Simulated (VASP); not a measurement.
# What goes wrong when InBi is relaxed with a bad input

Aim: see how common mistakes in a VASP relaxation show up, on InBi. The starting structure is a measured crystal structure from the Crystallography Open Database. The first relaxation on each setting starts from this cell expanded by 3 % in volume.

Method: Kohn-Sham DFT with plane waves and PAW; PBEsol, in VASP 6.6.1.

### 1. Set-up

The structure is tetragonal, space group P4/nmm (No. 129). The conventional cell has a = 5.005 Å, b = 5.005 Å, c = 4.771 Å, α = 90.00°, β = 90.00°, γ = 90.00°. Nearest to Bi lie 4 In at 3.13 Å. Nearest to In lie 4 Bi at 3.13 Å. Farther neighbours are not listed.

### 2. Reference relaxation

This run starts from the cell of an earlier relaxation, which isn't shown; the restart sets up the plane waves anew.

INCAR reads:

```
SYSTEM = InBi
PREC = Accurate
ENCUT = 450
EDIFF = 1E-06
NELM = 100
ISMEAR = 1
SIGMA = 0.15
LREAL = .FALSE.
ALGO = Normal
GGA = PS
NBANDS = 34
LORBIT = 11
LWAVE = .FALSE.
LCHARG = .FALSE.
KPAR = 4
IBRION = 2
NSW = 50
ISIF = 3
EDIFFG = -0.004
```

POSCAR reads:

```
InBi
1.0
    4.8930207053      0.0000000000      0.0000000000
    0.0000000000      4.8930207053      0.0000000000
    0.0000000000      0.0000000000      4.8754689318
Bi In
2 2
Direct
    0.5000000000      0.0000000000      0.5993350817
    0.0000000000      0.5000000000      0.4006649183
    0.5000000000      0.5000000000      0.0000000000
    0.0000000000      0.0000000000      0.0000000000
```

KPOINTS reads:

```
Automatic mesh
0
Gamma
8 8 8
0 0 0
```

Potentials, in the order of the species: Bi_d and In_d (PBE family, release 64).

Started as:

```sh
> mpirun -np 4 vasp_std
```

Output:

```text
[banner, memory and clock lines left out]
running    4 mpi-ranks, on    1 nodes
 distrk:  each k-point on    1 cores,    4 groups
 distr:  one band on    1 cores,    1 groups

 POSCAR found type information on POSCAR BiIn
 POSCAR found :  2 types and       4 ions
|                                                                             |
|               ----> ADVICE to this user running VASP <----                  |
|                                                                             |
|     You enforced a specific xc type in the INCAR file but a different       |
|     [... a line on the potential file left out ...]
|     I HOPE YOU KNOW WHAT YOU ARE DOING!                                     |
|                                                                             |

 LDA part: xc-table for (Slater+PW92), standard interpolation
 POSCAR, INCAR and KPOINTS ok, starting setup
 FFT: planning ... GRIDC
 FFT: planning ... GRID_SOFT
 FFT: planning ... GRID
 WAVECAR not read
 entering main loop
       N       E                     dE             d eps       ncg     rms          rms(c)
DAV:   1     0.581701744576E+03    0.58170E+03   -0.26309E+04  5100   0.197E+03
DAV:   2     0.497889677749E+02   -0.53191E+03   -0.52636E+03  5108   0.512E+02
DAV:   3    -0.117395999962E+02   -0.61529E+02   -0.60800E+02  5954   0.202E+02
DAV:   4    -0.145839648917E+02   -0.28444E+01   -0.28340E+01  6150   0.462E+01
DAV:   5    -0.147302925740E+02   -0.14633E+00   -0.14630E+00  8348   0.905E+00    0.332E+00
DAV:   6    -0.146479875122E+02    0.82305E-01   -0.16968E-01  6058   0.521E+00    0.171E+00
DAV:   7    -0.146302656017E+02    0.17722E-01   -0.68113E-02  6690   0.274E+00    0.369E-01
DAV:   8    -0.146295186952E+02    0.74691E-03   -0.73055E-03  6996   0.897E-01    0.119E-01
DAV:   9    -0.146295028657E+02    0.15829E-04   -0.42143E-04  7838   0.168E-01    0.355E-02
DAV:  10    -0.146294992785E+02    0.35873E-05   -0.30345E-05  6638   0.532E-02    0.946E-03
DAV:  11    -0.146294983845E+02    0.89402E-06   -0.25391E-06  4322   0.113E-02
   1 F= -.14629498E+02 E0= -.14629768E+02  d E =-.146295E+02
 curvature:   0.00 expect dE= 0.000E+00 dE for cont linesearch  0.000E+00
 trial: gam= 0.00000 g(F)=  0.194E-06 g(S)=  0.147E-04 ort = 0.000E+00 (trialstep = 0.100E+01)
 search vector abs. value=  0.149E-04
 bond charge predicted
       N       E                     dE             d eps       ncg     rms          rms(c)
DAV:   1    -0.146298102644E+02   -0.31099E-03   -0.87880E-03  6382   0.123E+00    0.958E-02
DAV:   2    -0.146295603292E+02    0.24994E-03   -0.60287E-04  6056   0.336E-01    0.382E-02
DAV:   3    -0.146295134764E+02    0.46853E-04   -0.18442E-04  6866   0.173E-01    0.874E-03
DAV:   4    -0.146295108490E+02    0.26274E-05   -0.84355E-06  5376   0.258E-02    0.350E-03
DAV:   5    -0.146295097590E+02    0.10899E-05   -0.70796E-07  2766   0.803E-03    0.157E-03
DAV:   6    -0.146295092368E+02    0.52225E-06   -0.38918E-07  2718   0.548E-03
   2 F= -.14629509E+02 E0= -.14629783E+02  d E =-.108523E-04
 trial-energy change:   -0.000011  1 .order   -0.000010   -0.000015   -0.000006
 step:   1.6502(harm=  1.6502)  dis= 0.00011  next Energy=   -14.629511 (dE=-0.123E-04)
 reached required accuracy - stopping structural energy minimisation
```

Elapsed: 25 s, on 4 MPI ranks of Intel Xeon 6975P-C (Granite Rapids), shared host; peak memory 1.4 GiB.

The logs omit lines about the potential files and the build; timing stands in the text.

OUTCAR, selected parts (step 2):

```text
ion  position               nearest neighbor table
   1  0.500  0.000  0.599-   3 3.13   4 3.13   3 3.13   4 3.13   2 3.59   2 3.59   2 3.59   2 3.59
                             3 3.81   4 3.81   4 3.81   3 3.81
   2  0.000  0.500  0.401-   3 3.13   4 3.13   4 3.13   3 3.13   1 3.59   1 3.59   1 3.59   1 3.59
                             3 3.81   4 3.81   4 3.81   3 3.81
   3  0.500  0.500  0.000-   1 3.13   2 3.13   1 3.13   2 3.13   4 3.46   4 3.46   4 3.46   4 3.46
                             1 3.81   1 3.81   2 3.81   2 3.81
   4  0.000  0.000  0.000-   1 3.13   2 3.13   2 3.13   1 3.13   3 3.46   3 3.46   3 3.46   3 3.46
                             1 3.81   1 3.81   2 3.81   2 3.81

  LATTYP: Found a simple tetragonal cell.
 ALAT       =     4.8930207053
 C/A-ratio  =     0.9964128961

 Subroutine GETGRP returns: Found 16 space group operations
 (whereof  8 operations were pure point group operations)

The static configuration has the point symmetry D_2d.
 The point group associated with its full space group is D_4h.

 Found     75 irreducible k-points:

   k-points           NKPTS =     75   k-points in BZ     NKDIM =     75   number of bands    NBANDS=     34

   dimension x,y,z NGX =    36 NGY =   36 NGZ =   36
   dimension x,y,z NGXF=    72 NGYF=   72 NGZF=   72

   ENCUT  =  450.0 eV  33.07 Ry    5.75 a.u.   8.46  8.46  8.43*2*pi/ulx,y,z

   NELECT =      56.0000    total number of electrons

 k-points in reciprocal lattice and weights: Automatic mesh
   0.00000000  0.00000000  0.00000000       0.002
   0.12500000  0.00000000  0.00000000       0.008
   0.25000000  0.00000000  0.00000000       0.008
   0.37500000  0.00000000  0.00000000       0.008
   0.50000000  0.00000000  0.00000000       0.004
   0.12500000  0.12500000  0.00000000       0.008
   0.25000000  0.12500000  0.00000000       0.016
   0.37500000  0.12500000  0.00000000       0.016
   0.50000000  0.12500000  0.00000000       0.008
[...]
0.50000000  0.37500000  0.50000000       0.008
   0.50000000  0.50000000  0.50000000       0.002

 average (electrostatic) potential at core
       1-103.3042       2-103.3042       3 -93.7827       4 -93.7827

 E-fermi :   7.2211

 k-point     1 :       0.0000    0.0000    0.0000
  band No.  band energies     occupation
    ...
     23       2.4818      2.00000
     24       3.7739      2.00000
     25       3.7739      2.00000
     26       4.5461      2.00000
     27       4.8293      2.00000
     28       7.9441     -0.00000
     29       8.4267     -0.00000
     30       8.4267     -0.00000
     31      10.1965     -0.00000
     32      10.1965     -0.00000
    ...

 k-point     2 :       0.1250    0.0000    0.0000
  band No.  band energies     occupation
    ...
     24       3.1259      2.00000
     25       3.8894      2.00000
     26       4.8301      2.00000
     27       5.5901      2.00000
     28       7.1415      1.77318
     29       8.0857     -0.00000
     30       9.0174     -0.00000
     31       9.5071     -0.00000
     32      10.3022      0.00000
     33      10.4508      0.00000
    ...

 k-point     3 :       0.2500    0.0000    0.0000
  band No.  band energies     occupation
    ...
     24       2.6028      2.00000
     25       4.2301      2.00000
     26       4.9433      2.00000
     27       6.2067      2.00000
     28       7.1211      1.89583
     29       7.2928      0.28481
     30       8.6999     -0.00000
     31       9.3565     -0.00000
     32       9.9904     -0.00000
     33      10.6135      0.00000
    ...

  Total        0.0100990      0.0100990     -0.0001357      0.0000000     -0.0000000      0.0000000
  in kB        0.1385251      0.1385251     -0.0018614      0.0000000     -0.0000000      0.0000000
  external PRESSURE =       0.0917296 kB  Pullay stress =       0.0000000 kB

  energy-cutoff  :      450.00
  volume of cell :      116.80
      direct lattice vectors                 reciprocal lattice vectors
     4.894450977  0.000000000  0.000000000     0.204313008  0.000000000  0.000000000
     0.000000000  4.894450977 -0.000000000     0.000000000  0.204313008  0.000000000
     0.000000000 -0.000000000  4.875857081     0.000000000  0.000000000  0.205092148

 POSITION                                       TOTAL-FORCE (eV/Angst)
 -----------------------------------------------------------------------------------
      2.44723     -0.00000      2.92220        -0.000000     -0.000000      0.000196
      0.00000      2.44723      1.95365         0.000000      0.000000     -0.000196
      2.44723      2.44723     -0.00000        -0.000000     -0.000000      0.000000
      0.00000      4.89445     -0.00000        -0.000000      0.000000      0.000000
 -----------------------------------------------------------------------------------
    total drift:                                0.000000      0.000000     -0.000000

  FREE ENERGIE OF THE ION-ELECTRON SYSTEM (eV)
  ---------------------------------------------------
  free  energy   TOTEN  =       -14.6295092368 eV

  energy  without entropy=      -14.6303299933  energy(sigma->0) =      -14.62978282

 reached required accuracy - stopping structural energy minimisation

 total charge
# of ion       s       p       d       tot
------------------------------------------
    1        1.534   1.341   9.914  12.789
    2        1.534   1.341   9.914  12.789
    3        0.981   0.507   9.855  11.343
    4        0.981   0.507   9.855  11.343
--------------------------------------------------
tot          5.029   3.697  39.539  48.264

[... 3 further parts left out ...]
```

The PAW data sets were made with PBE, which is usual practice but a small mismatch for other functionals. The run keeps the 16 symmetry operations of its start, so it cannot find a distortion of lower symmetry.

The reference relaxation ends at 29.201 Å³ an atom.

### 3. Relaxation with the cell held fixed (ISIF = 2)

A slip made on purpose: the cell held fixed (ISIF = 2). Against step 2 the input has ISIF = 2 (also changed: NELM).

Edit INCAR of step 2 so:

```diff
@@ -4,3 +4,3 @@
 EDIFF = 1E-06
-NELM = 100
+NELM = 60
 ISMEAR = 1
@@ -17,3 +17,3 @@
 NSW = 50
-ISIF = 3
+ISIF = 2
 EDIFFG = -0.004
```

POSCAR reads:

```
InBi
1.0
    5.0545576784      0.0000000000      0.0000000000
    0.0000000000      5.0545576784      0.0000000000
    0.0000000000      0.0000000000      4.8182406961
Bi In
2 2
Direct
    0.5000000000      0.0000000000      0.6070000000
    0.0000000000      0.5000000000      0.3930000000
    0.5000000000      0.5000000000      0.0000000000
    0.0000000000      0.0000000000      0.0000000000
```

KPOINTS is that of step 2.

Started as:

```sh
> mpirun -np 4 vasp_std
```

Output:

```text
[banner, memory and clock lines left out]
running    4 mpi-ranks, on    1 nodes
[...]
[... a notice as in an earlier step ...]

 LDA part: xc-table for (Slater+PW92), standard interpolation
 POSCAR, INCAR and KPOINTS ok, starting setup
[...]
entering main loop
       N       E                     dE             d eps       ncg     rms          rms(c)
DAV:   1     0.577229526172E+03    0.57723E+03   -0.26371E+04  5100   0.194E+03
DAV:   2     0.480744188333E+02   -0.52916E+03   -0.52335E+03  5126   0.505E+02
DAV:   3    -0.118513234995E+02   -0.59926E+02   -0.59402E+02  5982   0.199E+02
DAV:   4    -0.145205341559E+02   -0.26692E+01   -0.26636E+01  6094   0.456E+01
[...]
DAV:   9    -0.145667767117E+02   -0.15150E-05   -0.46511E-04  7766   0.173E-01    0.340E-02
DAV:  10    -0.145667739738E+02    0.27379E-05   -0.37423E-05  6682   0.597E-02    0.889E-03
DAV:  11    -0.145667735735E+02    0.40035E-06   -0.24177E-06  4392   0.116E-02
   1 F= -.14566774E+02 E0= -.14567232E+02  d E =-.145668E+02
[... from here on, the cycles between the ionic steps are left out ...]
   2 F= -.14566871E+02 E0= -.14567304E+02  d E =-.969393E-04
   3 F= -.14567084E+02 E0= -.14567438E+02  d E =-.310632E-03
   4 F= -.14567153E+02 E0= -.14567329E+02  d E =-.379273E-03
   5 F= -.14567191E+02 E0= -.14567430E+02  d E =-.416959E-03
[...]
reached required accuracy - stopping structural energy minimisation
```

Wall time 47 s (4 MPI ranks); peak memory 1.4 GiB.

Parts of OUTCAR (step 3):

```text
  Total       -2.0847186     -2.0847186     -1.0407137      0.0000000     -0.0000000      0.0000000
  in kB      -27.1333374    -27.1333374    -13.5452514      0.0000000     -0.0000000      0.0000000
  external PRESSURE =     -22.6039754 kB  Pullay stress =       0.0000000 kB

 POSITION                                       TOTAL-FORCE (eV/Angst)
 -----------------------------------------------------------------------------------
      2.52728      0.00000      2.91201        -0.000000      0.000000     -0.002511
      0.00000      2.52728      1.90623         0.000000     -0.000000      0.002511
      2.52728      2.52728      0.00000         0.000000     -0.000000      0.000000
      0.00000      0.00000      0.00000         0.000000      0.000000      0.000000
 -----------------------------------------------------------------------------------
    total drift:                                0.000000      0.000000     -0.000000

  FREE ENERGIE OF THE ION-ELECTRON SYSTEM (eV)
  ---------------------------------------------------
  free  energy   TOTEN  =       -14.5671905326 eV

  energy  without entropy=      -14.5679082348  energy(sigma->0) =      -14.56742977

[... 2 parts as in an earlier step ...]

[... 2 further parts left out ...]
[key lines of the parts left out:]
E-fermi :   6.5063
```

With the cell held fixed (ISIF = 2) the cell ends at 30.775 Å³ an atom, +5.39 % from the reference, a by +3.3 % and c by -1.2 %.

### 4. Relaxation with a smearing far too wide

A slip made on purpose: a smearing far too wide. Against step 2 the input has ISMEAR = 0 and SIGMA = 2 (also changed: NELM).

Edit INCAR of step 3 so:

```diff
@@ -5,4 +5,4 @@
 NELM = 60
-ISMEAR = 1
-SIGMA = 0.15
+ISMEAR = 0
+SIGMA = 2
 LREAL = .FALSE.
@@ -17,3 +17,3 @@
 NSW = 50
-ISIF = 2
+ISIF = 3
 EDIFFG = -0.004
```

POSCAR is that of step 3.

KPOINTS is that of step 3.

Started as:

```sh
> mpirun -np 4 vasp_std
```

Output:

```text
[... set-up lines as in an earlier step ...]
 entering main loop
       N       E                     dE             d eps       ncg     rms          rms(c)
DAV:   1     0.576241013115E+03    0.57624E+03   -0.26371E+04  5100   0.194E+03
DAV:   2     0.467452576372E+02   -0.52950E+03   -0.52346E+03  5126   0.505E+02
DAV:   3    -0.137295039901E+02   -0.60475E+02   -0.59642E+02  5982   0.199E+02
DAV:   4    -0.165078462231E+02   -0.27783E+01   -0.27508E+01  6094   0.459E+01
[...]
DAV:  11    -0.165759128751E+02   -0.80248E-06   -0.20731E-05  4524   0.129E-02    0.297E-03
DAV:  12    -0.165759144041E+02   -0.15289E-05   -0.14885E-05  2956   0.668E-03    0.109E-03
DAV:  13    -0.165759151552E+02   -0.75111E-06   -0.78060E-06  2916   0.405E-03
 -----------------------------------------------------------------------------
|                                                                             |
|           W    W    AA    RRRRR   N    N  II  N    N   GGGG   !!!           |
|           W    W   A  A   R    R  NN   N  II  NN   N  G    G  !!!           |
[...]
|     Your highest band is occupied at some k-points! Unless you are          |
[... from here on, the cycles between the ionic steps are left out ...]
   2 F= -.16589297E+02 E0= -.14368771E+02  d E =-.133821E-01
[...]
|     Your highest band is occupied at some k-points! Unless you are          |
   4 F= -.16599632E+02 E0= -.14356026E+02  d E =-.883928E-02
   7 F= -.16662312E+02 E0= -.14445476E+02  d E =-.715196E-01
  10 F= -.16692221E+02 E0= -.14408802E+02  d E =-.205388E-01
  13 F= -.16709820E+02 E0= -.14380779E+02  d E =-.741553E-02
  16 F= -.16711258E+02 E0= -.14393968E+02  d E =-.885390E-02
  19 F= -.16711969E+02 E0= -.14390080E+02  d E =-.707722E-03
  22 F= -.16713145E+02 E0= -.14392554E+02  d E =-.514884E-03
  25 F= -.16713345E+02 E0= -.14396972E+02  d E =-.114214E-03
  28 F= -.16713559E+02 E0= -.14392057E+02  d E =-.139511E-03
  31 F= -.16713560E+02 E0= -.14391695E+02  d E =-.140927E-03
  34 F= -.16713673E+02 E0= -.14391400E+02  d E =-.112473E-03
  35 F= -.16713817E+02 E0= -.14390788E+02  d E =-.256922E-03
[...]
soft stop encountered!  aborting job ...
  36 F= -.16714036E+02 E0= -.14389638E+02  d E =-.475641E-03
[...]
opt :  45.6020  next Energy=   -16.714179 (dE=-0.619E-03)
 deleting file STOPCAR
```

It took 6.7 min on 4 MPI ranks; peak memory 1.4 GiB.

Logs of long relaxations may skip ionic steps without a mark.

The run was stopped at its time limit, after 36 ionic steps.

(Part 1 of 2 ends here.)

[Lines on the potential files, build, host, timing and source positions are cut from VASP's logs without a mark.]

[Logs are printed without paths, hosts, clocks, repeated set-up lines and the standing remarks that a program may print on its own settings, such as how far it seeks lower states.]

[Hosts, paths, dates, database ids (printed as entryN), source tags and the programs' standing remarks are cut or masked in the printed files.]
